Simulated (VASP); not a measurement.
# EuCd (Pm-3m) in VASP: single point with PBEsol

Aim: the single point of EuCd with PBEsol.

All numbers are computed with VASP 6.6.1; they aren't measurements. Logs are shortened: lines on timing, memory, paths and dates and some standing lists are left out, and cuts for length are marked.

**1. The cell of the first run**

Symmetry: Pm-3m, No. 221, cubic system. The conventional cell has a = 3.917 Å, b = 3.917 Å, c = 3.917 Å, α = 90.00°, β = 90.00°, γ = 90.00°. Eu (site symmetry m-3m) has 8 Cd at 3.39 Å and 6 Eu at 3.92 Å within 4.5 Å. Within 4.5 Å of Cd (site symmetry m-3m) lie 8 Eu at 3.39 Å and 6 Cd at 3.92 Å.

**2. Single point, PBEsol, collinear spin, antiferromagnetic start**

The input, INCAR:

```
  ALGO = Normal
  EDIFF = 1E-6
  ENCUT = 520
  GGA = PS
  ISIF = 2
  ISMEAR = -1
  ISPIN = 2
  LASPH = T
  LCHARG = T
  LELF = T
  LMAXMIX = 6
  LORBIT = 11
  LREAL = F
  LVHAR = T
  LWAVE = F
  MAGMOM = 7 -7 0 0
  NBANDS = 41
  NELM = 150
  PREC = Accurate
  SIGMA = 0.03
```

The input, KPOINTS:

```
k-points
0
Gamma
  7 7 4
```

The input, POSCAR:

```
EuCd
1.0
    3.9168544100      0.0000000000      0.0000000000
    0.0000000000      3.9168544100      0.0000000000
    0.0000000000      0.0000000000      7.8337088200
Eu Cd
2 2
Direct
    0.5000000000      0.5000000000      0.2500000000
    0.5000000000      0.5000000000      0.7500000000
    0.0000000000      0.0000000000      0.0000000000
    0.0000000000      0.0000000000      0.5000000000
```

Potentials or basis: VASP PAW PBE potentials, release 64 (Eu, Cd).

Launch:

```sh
cat potpaw_PBE.64/Eu/POTCAR potpaw_PBE.64/Cd/POTCAR > POTCAR
mpirun -np 1 vasp_std > vasp.out
```

OUTCAR:

```text
EDIFF = 1E-6
   ENCUT = 520
   GGA = PS
   ISIF = 2
   ISMEAR = -1
   ISPIN = 2
   LASPH = T
   LORBIT = 11
   LREAL = F
   NELM = 150
   PREC = Accurate

 ion  position               nearest neighbor table
   1  0.500  0.500  0.250-   3 3.39   4 3.39   3 3.39   4 3.39   3 3.39   4 3.39   3 3.39   4 3.39

   2  0.500  0.500  0.750-   3 3.39   4 3.39   3 3.39   4 3.39   3 3.39   4 3.39   3 3.39   4 3.39

   3  0.000  0.000  0.000-   1 3.39   2 3.39   1 3.39   2 3.39   1 3.39   2 3.39   1 3.39   2 3.39

   4  0.000  0.000  0.500-   1 3.39   2 3.39   1 3.39   2 3.39   1 3.39   2 3.39   1 3.39   2 3.39

  LATTYP: Found a simple tetragonal cell.
 ALAT       =     3.9168544100
 C/A-ratio  =     2.0000000000

  Lattice vectors:

 A1 = (   3.9168544100,   0.0000000000,   0.0000000000)
 A2 = (   0.0000000000,   3.9168544100,   0.0000000000)
 A3 = (   0.0000000000,   0.0000000000,   7.8337088200)

Analysis of symmetry for initial positions (statically):
=====================================================================
 Subroutine PRICEL returns following result:

  LATTYP: Found a simple cubic cell.
 ALAT       =     3.9168544100

  Lattice vectors:

 A1 = (   3.9168544100,   0.0000000000,   0.0000000000)
 A2 = (   0.0000000000,   3.9168544100,   0.0000000000)
 A3 = (   0.0000000000,   0.0000000000,   3.9168544100)

   2 primitive cells build up your supercell.

 Routine SETGRP: Setting up the symmetry group for a
 simple tetragonal supercell.

 Subroutine GETGRP returns: Found 16 space group operations
 (whereof 16 operations were pure point group operations)
 out of a pool of 16 trial point group operations.

The static configuration has the point symmetry D_4h.

Analysis of symmetry for dynamics (positions and initial velocities):
=====================================================================
 Subroutine PRICEL returns following result:

  LATTYP: Found a simple cubic cell.
 ALAT       =     3.9168544100

  Lattice vectors:

 A1 = (   3.9168544100,   0.0000000000,   0.0000000000)
 A2 = (   0.0000000000,   3.9168544100,   0.0000000000)
 A3 = (   0.0000000000,   0.0000000000,   3.9168544100)

   2 primitive cells build up your supercell.

 Routine SETGRP: Setting up the symmetry group for a
 simple tetragonal supercell.

 Subroutine GETGRP returns: Found 16 space group operations
 (whereof 16 operations were pure point group operations)
 out of a pool of 16 trial point group operations.

The dynamic configuration has the point symmetry D_4h.

Analysis of structural, dynamic, and magnetic symmetry:
=====================================================================
 Subroutine PRICEL returns following result:

  LATTYP: Found a simple cubic cell.
 ALAT       =     3.9168544100

  Lattice vectors:

 A1 = (   3.9168544100,   0.0000000000,   0.0000000000)
 A2 = (   0.0000000000,   3.9168544100,   0.0000000000)
 A3 = (   0.0000000000,   0.0000000000,   3.9168544100)

   2 primitive cells build up your supercell.

 Routine SETGRP: Setting up the symmetry group for a
 simple tetragonal supercell.

 Subroutine GETGRP returns: Found 16 space group operations
 (whereof 16 operations were pure point group operations)
 out of a pool of 16 trial point group operations.

The overall configuration has the point symmetry D_4h.

 Subroutine INISYM returns: Found 16 space group operations
 (whereof 16 operations are pure point group operations),
 and found     2 'primitive' translations

----------------------------------------------------------------------------------------

                                     Primitive cell

  volume of cell :      60.0914

  direct lattice vectors                    reciprocal lattice vectors
     3.916854410  0.000000000  0.000000000     0.255306911  0.000000000  0.000000000
     0.000000000  3.916854410  0.000000000     0.000000000  0.255306911  0.000000000
     0.000000000  0.000000000  3.916854410     0.000000000  0.000000000  0.255306911

  length of vectors
     3.916854410  3.916854410  3.916854410     0.255306911  0.255306911  0.255306911

  position of ions in fractional coordinates (direct lattice)
     0.500000000  0.500000000  0.500000000
     0.000000000  0.000000000  0.000000000

  ion indices of the primitive-cell ions
   primitive index   ion index
                 1           1
                 2           3

----------------------------------------------------------------------------------------

 KPOINTS: k-points

Automatic generation of k-mesh.
 Grid dimensions read from file:
 generate k-points for:    7    7    4

 Generating k-lattice:

  Cartesian coordinates                     Fractional coordinates (reciprocal lattice)
     0.036472416  0.000000000  0.000000000     0.142857143  0.000000000  0.000000000
     0.000000000  0.036472416  0.000000000     0.000000000  0.142857143  0.000000000
     0.000000000  0.000000000  0.031913364     0.000000000  0.000000000  0.250000000

  Length of vectors
     0.036472416  0.036472416  0.031913364

  Shift w.r.t. Gamma in fractional coordinates (k-lattice)
     0.000000000  0.000000000  0.000000000

 Subroutine IBZKPT returns following result:
 ===========================================

 Found     30 irreducible k-points:

 Following reciprocal coordinates:
            Coordinates               Weight
  0.000000  0.000000  0.000000      1.000000
  0.142857  0.000000  0.000000      4.000000
  0.285714  0.000000  0.000000      4.000000
  0.428571  0.000000  0.000000      4.000000
  0.142857  0.142857  0.000000      4.000000
  0.285714  0.142857  0.000000      8.000000
[... 16 lines left out ...]
  0.285714  0.000000  0.500000      4.000000
  0.428571  0.000000  0.500000      4.000000
 [... further k-points ...]
   k-points           NKPTS =     30   k-points in BZ     NKDIM =     30   number of bands    NBANDS=     41
   number of dos      NEDOS =    301   number of ions     NIONS =      4
   total plane-waves  NPLWV =  54000
   dimension x,y,z NGX =    30 NGY =   30 NGZ =   60
   dimension x,y,z NGXF=    60 NGYF=   60 NGZF=  120
   ions per type =               2   2
   NGX,Y,Z   is equivalent  to a cutoff of  12.73, 12.73, 12.73 a.u.
   NGXF,Y,Z  is equivalent  to a cutoff of  25.47, 25.47, 25.47 a.u.
 SYSTEM =  unknown system
   PREC   = accura    normal or accurate (medium, high low for compatibility)
   ISTART =      0    job   : 0-new  1-cont  2-samecut
   ICHARG =      2    charge: 1-file 2-atom 10-const
   ISPIN  =      2    spin polarized calculation?
   LNONCOLLINEAR =      F non collinear calculations
   LSORBIT =      F    spin-orbit coupling
   LASPH  =      T    aspherical Exc in radial PAW
   ENCUT  =  520.0 eV  38.22 Ry    6.18 a.u.   7.28  7.28 14.57*2*pi/ulx,y,z
   NELM   =    150;   NELMIN=  2; NELMDL= -5     # of ELM steps
   EDIFF  = 0.1E-05   stopping-criterion for ELM
   LREAL  =      F    real-space projection
   EDIFFG = 0.1E-04   stopping-criterion for IOM
   NSW    =      0    number of steps for IOM
   IBRION =     -1    ionic relax: 0-MD 1-quasi-New 2-CG
   NFREE  =      0    steps in history (QN), initial steepest desc. (CG)
   ISIF   =      2    stress and relaxation
   ISYM   =      2    0-nonsym 1-usesym 2-fastsym
   POTIM  = 0.5000    time-step for ionic-motion
   TEBEG  =    0.0;   TEEND  =   0.0 temperature during run
   PSTRESS=    0.0 pullay stress
   NELECT =      58.0000    total number of electrons
   NUPDOWN=      -1.0000    fix difference up-down
   EMIN   =  10.00;   EMAX   =-10.00  energy-range for DOS
   EFERMI =   0.00;   METHOD = LEGACY
   ISMEAR =    -1;   SIGMA  =   0.03  broadening in eV -4-tet -1-fermi 0-gaus
   EFERMI_NEDOS =   21; number of points for ismear=-14 and -15
   IALGO  =     38    algorithm
   IMIX   =      4    mixing-type and parameters
     AMIX     =   0.40;   BMIX     =  1.00
     AMIX_MAG =   1.60;   BMIX_MAG =  1.00
  volume/ion in A,a.u.               =      30.05       202.76
  Fermi-wavevector in a.u.,A,eV,Ry     =   1.284113  2.426623 22.435291  1.648947
  Thomas-Fermi vector in A             =   2.416326
   LORBIT       =     11    0 simple, 1 ext, 2 COOP (PROOUT), +10 PAW based schemes
   GGA     = PS    functional components
   LHFCALC =     F    Hartree Fock is set to
   AEXX    =    0.0000 exact exchange contribution
   IVDW    =     0    specifies the selected vdW correction
   LEPSILON=     F    determine dielectric tensor
   LRPA    =     F    only Hartree local field effects (RPA)
 spin polarized calculation
  energy-cutoff  :      520.00
  volume of cell :      120.18
 maximum number of plane-waves:      3269
 NGX is ok and might be reduce to    30
   NGX = 15   NGY = 15   NGZ = 29

 number of electron      58.0000014 magnetization       0.0000000

 number of electron      58.0000014 magnetization      -0.0000000

 Free energy of the ion-electron system (eV)
  ---------------------------------------------------
  ext. energy  EPLUGINS =         0.00000000
  ---------------------------------------------------
  free energy    TOTEN  =       -27.21576758 eV

  energy without entropy =      -27.20537812  energy(sigma->0) =      -27.21057285

 E-fermi :   2.2287     XC(G=0): -10.0167

 val. band max:        2.1846979095   @ k =   0.2857   0.2857   0.2500
 cond. band min:       2.2456500790   @ k =   0.2857   0.2857   0.2500
 fundamental gap:      0.0609521695
 Fermi energy:         2.2287441665

 spin component 1

 k-point     1 :       0.0000    0.0000    0.0000
  band No.  band energies     occupation
      1     -39.2051      1.00000
      2     -36.1457      1.00000
      3     -18.0110      1.00000
      4     -17.8626      1.00000
      5     -17.8626      1.00000
      6     -15.7762      1.00000
[... 33 lines left out ...]
     40       6.5835      0.00000
     41       6.6593      0.00000

 k-point     2 :       0.1429    0.0000    0.0000
  band No.  band energies     occupation
      1     -39.2031      1.00000
      2     -36.1431      1.00000
      3     -18.0052      1.00000
      4     -17.9094      1.00000
      5     -17.8585      1.00000
      6     -15.7688      1.00000
[... 957 lines left out ...]
     40       6.6009      0.00000
     41       6.6304      0.00000

 k-point    24 :       0.4286    0.0000    0.5000
  band No.  band energies     occupation
      1     -39.1950      1.00000
      2     -36.1326      1.00000
      3     -18.0931      1.00000
      4     -17.9756      1.00000
      5     -17.8417      1.00000
      6     -15.8931      1.00000
[... 33 lines left out ...]
     40       6.5590      0.00000
     41       6.6965      0.00000

 [... further k-points ...]

 spin component 2

 k-point     1 :       0.0000    0.0000    0.0000
  band No.  band energies     occupation
      1     -39.2051      1.00000
      2     -36.1457      1.00000
      3     -18.0110      1.00000
      4     -17.8626      1.00000
      5     -17.8626      1.00000
      6     -15.7762      1.00000
[... 33 lines left out ...]
     40       6.5900      0.00000
     41       6.6650      0.00000

 k-point     2 :       0.1429    0.0000    0.0000
  band No.  band energies     occupation
      1     -39.2031      1.00000
      2     -36.1431      1.00000
      3     -18.0052      1.00000
      4     -17.9094      1.00000
      5     -17.8585      1.00000
      6     -15.7688      1.00000
[... 957 lines left out ...]
     40       6.5962      0.00000
     41       6.6259      0.00000

 k-point    24 :       0.4286    0.0000    0.5000
  band No.  band energies     occupation
      1     -39.1950      1.00000
      2     -36.1326      1.00000
      3     -18.0931      1.00000
      4     -17.9756      1.00000
      5     -17.8417      1.00000
      6     -15.8931      1.00000
[... 33 lines left out ...]
     40       6.5590      0.00000
     41       6.6963      0.00000

 [... further k-points ...]

------------------------ aborting loop because EDIFF is reached ----------------------------------------

  FORCE on cell =-STRESS in cart. coord.  units (eV):
  Direction    XX          YY          ZZ          XY          YZ          ZX
  --------------------------------------------------------------------------------------
  -------------------------------------------------------------------------------------
  Total       -1.5719813     -1.5719813     -1.9245189      0.0000000     -0.0000000     -0.0000000
  in kB      -20.9563515    -20.9563515    -25.6560903      0.0000000     -0.0000000     -0.0000000
  external PRESSURE =     -22.5229311 kB  Pullay stress =       0.0000000 kB

 VOLUME and BASIS-vectors are now :
 -----------------------------------------------------------------------------
  energy-cutoff  :      520.00
  volume of cell :      120.18
      direct lattice vectors                 reciprocal lattice vectors
     3.916854410  0.000000000  0.000000000     0.255306911  0.000000000  0.000000000
     0.000000000  3.916854410  0.000000000     0.000000000  0.255306911  0.000000000
     0.000000000  0.000000000  7.833708820     0.000000000  0.000000000  0.127653455

 POSITION                                       TOTAL-FORCE (eV/Angst)
 -----------------------------------------------------------------------------------
      1.95843      1.95843      1.95843        -0.000000      0.000000     -0.000000
      1.95843      1.95843      5.87528        -0.000000      0.000000      0.000000
      0.00000      0.00000      0.00000         0.000000      0.000000     -0.000000
      0.00000      0.00000      3.91685         0.000000      0.000000     -0.000000
 -----------------------------------------------------------------------------------
    total drift:                                0.000000      0.000000      0.000000

  FREE ENERGIE OF THE ION-ELECTRON SYSTEM (eV)
  ---------------------------------------------------
  free  energy   TOTEN  =       -27.2157675772 eV

  energy  without entropy=      -27.2053781230  energy(sigma->0) =      -27.21057285

 total charge

# of ion       s       p       d       f       tot
--------------------------------------------------
    1        2.060   5.698   0.313   6.618  14.689
    2        2.060   5.698   0.313   6.618  14.689
    3        0.618   0.276   9.446   0.000  10.340
    4        0.618   0.276   9.446   0.000  10.340
--------------------------------------------------
tot          5.356  11.948  19.519  13.235  50.059

 magnetization (x)

# of ion       s       p       d       f       tot
--------------------------------------------------
    1       -0.001  -0.096   0.086   6.605   6.595
    2        0.001   0.096  -0.086  -6.605  -6.595
    3        0.000   0.000   0.000   0.000   0.000
    4        0.000   0.000   0.000   0.000   0.000
--------------------------------------------------
tot          0.000   0.000   0.000  -0.000  -0.000
```

Wall time 13 min (1 thread of Intel Xeon 8259CL, shared host); peak memory 0.43 GiB.

Results:

| Quantity | Value |
| --- | --- |
| Free energy | -27.2158 eV |
| Pressure | -2.3 GPa |
| Band gap on the k mesh | zero (filled and empty bands overlap) |
| Net moment | 0.00 μB per cell |
| Site moments | Eu +6.59, -6.59; Cd +0.00 μB |
| Valence electrons inside the program's atomic spheres | Eu 14.69; Cd 10.34 |

Levels at points of the mesh, in eV from the Fermi level:
Spin up:
| k point | band 27 | band 28 | band 29 | band 30 | band 31 | band 32 |
| --- | --- | --- | --- | --- | --- | --- |
| (0.00, 0.00, 0.00) | -0.29 | -0.28 | 0.52 | 0.79 | 1.44 | 1.83 |
| (0.00, 0.00, 0.50) | -0.29 | -0.28 | 0.03 | 0.54 | 1.40 | 2.29 |
Spin down:
```csv
k point,band 26,band 27,band 28,band 29,band 30,band 31,band 32,band 33
"(0.00, 0.00, 0.00)",-0.29,-0.29,-0.28,0.52,0.79,1.44,1.83,1.83
"(0.00, 0.00, 0.50)",-0.29,-0.29,-0.28,0.03,0.54,1.40,2.29,2.29
```

Caveat: the antiferromagnetic order is the one typed at the start, and another may lie lower; the PAW data sets were made with another functional, which shifts forces and pressure a little; spin-orbit coupling is left out, which moves the levels of the heavy elements; semilocal functionals describe open f shells poorly, which spoils levels, moments and volumes.

The gap in the log of VASP goes by the Fermi energy; the results here count the filled bands.